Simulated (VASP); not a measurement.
# Li2Ti4O9 (P-3c1) in VASP: electric field gradients with r2SCAN

Aim: the electric field gradients of Li2Ti4O9 with r2SCAN.

Everything below comes from runs of VASP 6.6.1. Logs are shortened: lines on timing, memory, paths and dates and some standing lists are left out, and cuts for length are marked.

### Step 1. The cell of the first run

It takes space group P-3c1 (No. 165, trigonal). The conventional cell has a = 5.022 Å, b = 5.022 Å, c = 13.818 Å, α = 90.00°, β = 90.00°, γ = 120.00°. Li (site symmetry 3) has 6 O at 2.06 to 2.23 Å within 2.7 Å. Within 2.5 Å of Ti (site symmetry 3) lie 6 O at 1.87 to 2.09 Å. Within 2.5 Å of Ti (site symmetry 3) lie 6 O at 1.87 to 2.09 Å. Within 2.5 Å of O (site symmetry 2) lie 2 Ti at 1.87 Å and 2 Li at 2.23 Å. O (site symmetry 1) has 3 Ti at 1.87 to 2.09 Å and 1 Li at 2.06 Å and 10 O at 2.58 to 2.99 Å within 3.0 Å.

### Step 2. Electric field gradients, r2SCAN

POSCAR reads:

```
Li2Ti4O9
1.0
    5.0222499337      0.0000000000      0.0000000000
   -2.5111249668      4.3493960267      0.0000000000
    0.0000000000      0.0000000000     13.8178681900
Li Ti O
4 8 18
Direct
    0.0000000000      0.0000000000      0.6452806500
    0.0000000000      0.0000000000      0.8547193500
    0.0000000000      0.0000000000      0.1452806500
    0.0000000000      0.0000000000      0.3547193500
    0.3333333333      0.6666666667      0.5248763100
    0.3333333333      0.6666666667      0.8122659800
    0.3333333333      0.6666666667      0.0248763100
    0.3333333333      0.6666666667      0.3122659800
    0.6666666667      0.3333333333      0.6877340200
    0.6666666667      0.3333333333      0.1877340200
    0.6666666667      0.3333333333      0.9751236900
    0.6666666667      0.3333333333      0.4751236900
    0.0000000000      0.6616549000      0.2500000000
    0.0256209100      0.6428220100      0.9183551600
    0.3571779900      0.9743790900      0.4183551600
    0.0000000000      0.3383451000      0.7500000000
    0.0256209100      0.3827989000      0.4183551600
    0.3571779900      0.3827989000      0.9183551600
    0.3383451000      0.3383451000      0.2500000000
    0.3827989000      0.3571779900      0.5816448400
    0.6172011000      0.9743790900      0.9183551600
    0.3383451000      0.0000000000      0.7500000000
    0.3827989000      0.0256209100      0.0816448400
    0.6172011000      0.6428220100      0.4183551600
    0.6616549000      0.6616549000      0.7500000000
    0.6428220100      0.6172011000      0.0816448400
    0.9743790900      0.6172011000      0.5816448400
    0.6428220100      0.0256209100      0.5816448400
    0.6616549000      0.0000000000      0.2500000000
    0.9743790900      0.3571779900      0.0816448400
```

INCAR.step1 reads:

```
ALGO = Normal
EDIFF = 1E-4
ENCUT = 520
GGA = PE
ISMEAR = -1
LASPH = T
LCHARG = F
LREAL = Auto
LWAVE = T
NBANDS = 129
NELM = 100
PREC = Accurate
SIGMA = 0.02
```

INCAR.step2 reads:

```
ALGO = Normal
EDIFF = 1E-8
ENCUT = 520
ISIF = 2
ISMEAR = -1
ISTART = 1
LASPH = T
LCHARG = F
LEFG = T
LMIXTAU = T
LREAL = Auto
LWAVE = F
METAGGA = R2SCAN
NBANDS = 129
NELM = 100
PREC = Accurate
SIGMA = 0.02
```

KPOINTS reads:

```
k-points
0
Gamma
  5 5 2
```

Potentials or basis: VASP PAW PBE potentials, release 64 (Li_sv, Ti_sv, O).

Launch:

```console
$ cat potpaw_PBE.64/Li_sv/POTCAR potpaw_PBE.64/Ti_sv/POTCAR potpaw_PBE.64/O/POTCAR > POTCAR
$ cp INCAR.step1 INCAR
$ mpirun -np 1 vasp_std > vasp.out
$ cp INCAR.step2 INCAR
$ mpirun -np 1 vasp_std > vasp.out
```

OUTCAR:

```text
EDIFF = 1E-8
   ENCUT = 520
   ISIF = 2
   ISMEAR = -1
   ISTART = 1
   LASPH = T
   LREAL = Auto
   METAGGA = R2SCAN
   NELM = 100
   PREC = Accurate

 ion  position               nearest neighbor table
   1  0.000  0.000  0.645-  27 2.06  20 2.06  28 2.06  16 2.23  25 2.23  22 2.23
   2  0.000  0.000  0.855-  14 2.06  18 2.06  21 2.06  16 2.23  25 2.23  22 2.23
   3  0.000  0.000  0.145-  30 2.06  26 2.06  23 2.06  13 2.23  19 2.23  29 2.23
   4  0.000  0.000  0.355-  17 2.06  24 2.06  15 2.06  13 2.23  19 2.23  29 2.23
   5  0.333  0.667  0.525-  27 1.87  28 1.87  20 1.87  15 2.09  17 2.09  24 2.09
   6  0.333  0.667  0.812-  22 1.87  16 1.87  25 1.87  14 2.09  21 2.09  18 2.09
   7  0.333  0.667  0.025-  23 1.87  30 1.87  26 1.87  14 2.09  21 2.09  18 2.09
   8  0.333  0.667  0.312-  13 1.87  29 1.87  19 1.87  15 2.09  17 2.09  24 2.09
   9  0.667  0.333  0.688-  16 1.87  22 1.87  25 1.87  28 2.09  27 2.09  20 2.09
  10  0.667  0.333  0.188-  29 1.87  13 1.87  19 1.87  30 2.09  23 2.09  26 2.09
  11  0.667  0.333  0.975-  21 1.87  14 1.87  18 1.87  30 2.09  23 2.09  26 2.09
  12  0.667  0.333  0.475-  17 1.87  15 1.87  24 1.87  28 2.09  27 2.09  20 2.09
  13  0.000  0.662  0.250-   8 1.87  10 1.87   3 2.23   4 2.23
  14  0.026  0.643  0.918-  11 1.87   2 2.06   6 2.09   7 2.09
  15  0.357  0.974  0.418-  12 1.87   4 2.06   8 2.09   5 2.09
  16  0.000  0.338  0.750-   9 1.87   6 1.87   1 2.23   2 2.23
  17  0.026  0.383  0.418-  12 1.87   4 2.06   8 2.09   5 2.09
  18  0.357  0.383  0.918-  11 1.87   2 2.06   6 2.09   7 2.09
[... 10 lines left out ...]
  29  0.662  0.000  0.250-  10 1.87   8 1.87   3 2.23   4 2.23
  30  0.974  0.357  0.082-   7 1.87   3 2.06  10 2.09  11 2.09

  LATTYP: Found a hexagonal cell.
 ALAT       =     5.0222499337
 C/A-ratio  =     2.7513302548

  Lattice vectors:

 A1 = (   5.0222499337,   0.0000000000,   0.0000000000)
 A2 = (  -2.5111249668,   4.3493960267,   0.0000000000)
 A3 = (   0.0000000000,   0.0000000000,  13.8178681900)

Analysis of symmetry for initial positions (statically):
=====================================================================
 Subroutine PRICEL returns:
 Original cell was already a primitive cell.

 Routine SETGRP: Setting up the symmetry group for a
 hexagonal supercell.

 Subroutine GETGRP returns: Found 12 space group operations
 (whereof  6 operations were pure point group operations)
 out of a pool of 24 trial point group operations.

The static configuration has the point symmetry S_6 .
 The point group associated with its full space group is D_3d.

Analysis of symmetry for dynamics (positions and initial velocities):
=====================================================================
 Subroutine PRICEL returns:
 Original cell was already a primitive cell.

 Routine SETGRP: Setting up the symmetry group for a
 hexagonal supercell.

 Subroutine GETGRP returns: Found 12 space group operations
 (whereof  6 operations were pure point group operations)
 out of a pool of 24 trial point group operations.

The dynamic configuration has the point symmetry S_6 .
 The point group associated with its full space group is D_3d.

 Subroutine INISYM returns: Found 12 space group operations
 (whereof  6 operations are pure point group operations),
 and found     1 'primitive' translations

----------------------------------------------------------------------------------------

                                     Primitive cell

  volume of cell :     301.8341

  direct lattice vectors                    reciprocal lattice vectors
     5.022249934  0.000000000  0.000000000     0.199113946  0.114958490  0.000000000
    -2.511124967  4.349396027  0.000000000     0.000000000  0.229916980  0.000000000
     0.000000000  0.000000000 13.817868190     0.000000000  0.000000000  0.072370064

  length of vectors
     5.022249934  5.022249934 13.817868190     0.229916980  0.229916980  0.072370064

  position of ions in fractional coordinates (direct lattice)
     0.000000000  0.000000000  0.645280650
     0.000000000  0.000000000  0.854719350
     0.000000000  0.000000000  0.145280650
[... 125 lines left out ...]
   POTIM  = 0.5000    time-step for ionic-motion
   TEBEG  =    0.0;   TEEND  =   0.0 temperature during run
   PSTRESS=    0.0 pullay stress
   NELECT =     216.0000    total number of electrons
   NUPDOWN=      -1.0000    fix difference up-down
   EMIN   =  10.00;   EMAX   =-10.00  energy-range for DOS
   EFERMI =   0.00;   METHOD = LEGACY
   ISMEAR =    -1;   SIGMA  =   0.02  broadening in eV -4-tet -1-fermi 0-gaus
   EFERMI_NEDOS =   21; number of points for ismear=-14 and -15
   IALGO  =     38    algorithm
   IMIX   =      4    mixing-type and parameters
     AMIX     =   0.40;   BMIX     =  1.00
     AMIX_MAG =   1.60;   BMIX_MAG =  1.00
  volume/ion in A,a.u.               =      10.06        67.90
  Fermi-wavevector in a.u.,A,eV,Ry     =   1.464322  2.767168 29.174149  2.144239
  Thomas-Fermi vector in A             =   2.580312
   LORBIT       =      0    0 simple, 1 ext, 2 COOP (PROOUT), +10 PAW based schemes
   METAGGA = R2SCAN    functional components
   LHFCALC =     F    Hartree Fock is set to
   AEXX    =    0.0000 exact exchange contribution
   IVDW    =     0    specifies the selected vdW correction
   LEPSILON=     F    determine dielectric tensor
   LRPA    =     F    only Hartree local field effects (RPA)
 non-spin polarized calculation
  energy-cutoff  :      520.00
  volume of cell :      301.83
 maximum number of plane-waves:      8156
 NGX is ok and might be reduce to    40
   NGX = 19   NGY = 19   NGZ = 51

 number of electron     215.9999986 magnetization

 Free energy of the ion-electron system (eV)
  ---------------------------------------------------
  ext. energy  EPLUGINS =         0.00000000
  ---------------------------------------------------
  free energy    TOTEN  =      -315.55392507 eV

  energy without entropy =     -315.55392507  energy(sigma->0) =     -315.55392507

 E-fermi :   3.7367     XC(G=0): -11.7698

 val. band max:        3.2441525447   @ k =   0.0000   0.0000   0.0000
 cond. band min:       6.6741598420   @ k =   0.4000  -0.0000   0.5000
 fundamental gap:      3.4300072972
 Fermi energy:         3.7366885819

 k-point     1 :       0.0000    0.0000    0.0000
  band No.  band energies     occupation
      1     -55.0108      2.00000
      2     -55.0103      2.00000
      3     -54.9954      2.00000
      4     -54.9949      2.00000
      5     -54.8082      2.00000
      6     -54.8082      2.00000
[... 1219 lines left out ...]
    119       7.5107      0.00000
    120       7.5107      0.00000
 [bands above 120 left out]

------------------------ aborting loop because EDIFF is reached ----------------------------------------

  FORCE on cell =-STRESS in cart. coord.  units (eV):
  Direction    XX          YY          ZZ          XY          YZ          ZX
  --------------------------------------------------------------------------------------
  -------------------------------------------------------------------------------------
  Total       -0.0299475     -0.0299475     -0.0148545     -0.0000000      0.0000000      0.0000000
  in kB       -0.1589654     -0.1589654     -0.0788497     -0.0000000      0.0000000      0.0000000
  external PRESSURE =      -0.1322601 kB  Pullay stress =       0.0000000 kB

 VOLUME and BASIS-vectors are now :
 -----------------------------------------------------------------------------
  energy-cutoff  :      520.00
  volume of cell :      301.83
      direct lattice vectors                 reciprocal lattice vectors
     5.022249934  0.000000000  0.000000000     0.199113946  0.114958490  0.000000000
    -2.511124967  4.349396027  0.000000000     0.000000000  0.229916980  0.000000000
     0.000000000  0.000000000 13.817868190     0.000000000  0.000000000  0.072370064

 POSITION                                       TOTAL-FORCE (eV/Angst)
 -----------------------------------------------------------------------------------
      0.00000      0.00000      8.91640        -0.000000     -0.000000     -0.024909
      0.00000      0.00000     11.81040        -0.000000     -0.000000      0.024909
      0.00000      0.00000      2.00747        -0.000000     -0.000000     -0.024909
      0.00000      0.00000      4.90147        -0.000000     -0.000000      0.024909
     -0.00000      2.89960      7.25267        -0.000000     -0.000000      0.065390
     -0.00000      2.89960     11.22378        -0.000000     -0.000000      0.001330
[... 22 lines left out ...]
      3.32300      0.00000      3.45447        -0.017943     -0.000000     -0.000000
      3.99666      1.55351      1.12816         0.003057      0.018056     -0.020715
 -----------------------------------------------------------------------------------
    total drift:                                0.000000     -0.000000     -0.000000

  FREE ENERGIE OF THE ION-ELECTRON SYSTEM (eV)
  ---------------------------------------------------
  free  energy   TOTEN  =      -315.5539250693 eV

  energy  without entropy=     -315.5539250693  energy(sigma->0) =     -315.55392507

 Electric field gradients (V/A^2)
---------------------------------------------------------------------
 ion       V_xx      V_yy      V_zz      V_xy      V_xz      V_yz
---------------------------------------------------------------------
   1       0.120     0.125    -0.244     0.004    -0.000    -0.000
   2       0.120     0.124    -0.244     0.004     0.000     0.000
   3       0.120     0.124    -0.244     0.004     0.000     0.000
   4       0.120     0.125    -0.244     0.004    -0.000    -0.000
   5     -13.042   -13.042    26.085    -0.000    -0.000     0.000
   6      -6.429    -6.429    12.858     0.000    -0.000    -0.000
[... 22 lines left out ...]
  29       1.396    -3.634     2.238     0.003    -0.000   -18.919
  30      11.565   -21.766    10.201     1.010    -4.341   -12.320
---------------------------------------------------------------------

 Electric field gradients after diagonalization (V/A^2)
 (convention: |V_zz| > |V_xx| > |V_yy|)
----------------------------------------------------------------------
 ion       V_xx      V_yy      V_zz     asymmetry (V_yy - V_xx)/ V_zz
----------------------------------------------------------------------
   1       0.127     0.117    -0.244       0.040
   2       0.127     0.117    -0.244       0.040
   3       0.127     0.117    -0.244       0.040
   4       0.127     0.117    -0.244       0.040
   5     -13.042   -13.042    26.085       0.000
   6      -6.429    -6.429    12.858       0.000
[... 22 lines left out ...]
  29      18.447     1.396   -19.843       0.859
  30      17.638     8.330   -25.969       0.358
----------------------------------------------------------------------

           NMR quadrupolar parameters

 Cq : quadrupolar parameter    Cq=e*Q*V_zz/h
 eta: asymmetry parameters     (V_yy - V_xx)/ V_zz
 Q  : nuclear electric quadrupole moment in mb (millibarn)
----------------------------------------------------------------------
 ion       Cq(MHz)       eta       Q (mb)
----------------------------------------------------------------------
   1      -0.001       0.040       1.000
   2      -0.001       0.040       1.000
   3      -0.001       0.040       1.000
   4      -0.001       0.040       1.000
   5       0.063       0.000       1.000
   6       0.031       0.000       1.000
[... 22 lines left out ...]
  29      -0.048       0.859       1.000
  30      -0.063       0.358       1.000
----------------------------------------------------------------------
```

Run time: 29 min. Hardware: 1 thread of Intel Xeon 6975P-C (Granite Rapids), shared host; peak memory 0.61 GiB.

What came out:

| Property | Result |
| --- | --- |
| Free energy | -315.5539 eV |
| Largest force | 0.065 eV/Å |
| Band gap on the k mesh | 3.43 eV (least direct gap 3.52 eV) |
| Largest electric field gradient by atom | Li -0.2; Ti +26.1, +12.9 (each value once); O -19.8, -26.0 (each value once) V/Å² |

Forces in eV/Å, atoms in the order of the input:
```
Li   0.000  0.000 -0.025
Li   0.000  0.000  0.025
Li   0.000  0.000 -0.025
Li   0.000  0.000  0.025
Ti   0.000  0.000  0.065
Ti   0.000  0.000  0.001
Ti   0.000  0.000  0.065
Ti   0.000  0.000  0.001
Ti   0.000  0.000 -0.001
Ti   0.000  0.000 -0.001
Ti   0.000  0.000 -0.065
Ti   0.000  0.000 -0.065
O    0.009 -0.016  0.000
O   -0.003 -0.018  0.021
O    0.014  0.012  0.021
O   -0.009  0.016  0.000
O   -0.017  0.006  0.021
O    0.017  0.006  0.021
O    0.009  0.016  0.000
O   -0.003  0.018 -0.021
O   -0.014  0.012  0.021
O    0.018  0.000  0.000
O    0.014 -0.012 -0.021
O    0.003 -0.018  0.021
O   -0.009 -0.016  0.000
O   -0.017 -0.006 -0.021
O    0.017 -0.006 -0.021
O   -0.014 -0.012 -0.021
O   -0.018  0.000  0.000
O    0.003  0.018 -0.021
```

Electric field gradients, principal values (V/Å²):
```tsv
atom	least	middle	greatest (by size)
1 Li	0.117	0.127	-0.244
2 Li	0.117	0.127	-0.244
3 Li	0.117	0.127	-0.244
4 Li	0.117	0.127	-0.244
5 Ti	-13.042	-13.042	26.085
6 Ti	-6.429	-6.429	12.858
7 Ti	-13.042	-13.042	26.085
8 Ti	-6.429	-6.429	12.858
9 Ti	-6.429	-6.429	12.858
10 Ti	-6.429	-6.429	12.858
11 Ti	-13.042	-13.042	26.085
12 Ti	-13.042	-13.042	26.085
13 O	1.396	18.447	-19.843
14 O	8.330	17.638	-25.969
15 O	8.330	17.638	-25.969
16 O	1.396	18.447	-19.843
17 O	8.331	17.639	-25.970
18 O	8.331	17.639	-25.969
19 O	1.402	18.445	-19.847
20 O	8.331	17.639	-25.969
21 O	8.331	17.639	-25.970
22 O	1.396	18.447	-19.843
23 O	8.331	17.639	-25.970
24 O	8.331	17.639	-25.969
25 O	1.402	18.445	-19.847
26 O	8.331	17.639	-25.969
27 O	8.331	17.639	-25.970
28 O	8.330	17.638	-25.969
29 O	1.396	18.447	-19.843
30 O	8.330	17.638	-25.969
```

Caveat: the cutoff is under 1.25 times the usual one of these potentials, so pressure, stress and relaxed cells hold a basis-set (Pulay) error; without QUAD_EFG the Cq values of the log hold for a quadrupole moment of 1 mb, not for the nuclei; the PAW data sets were made with another functional, which shifts forces and pressure a little. A k mesh can miss the band edges.
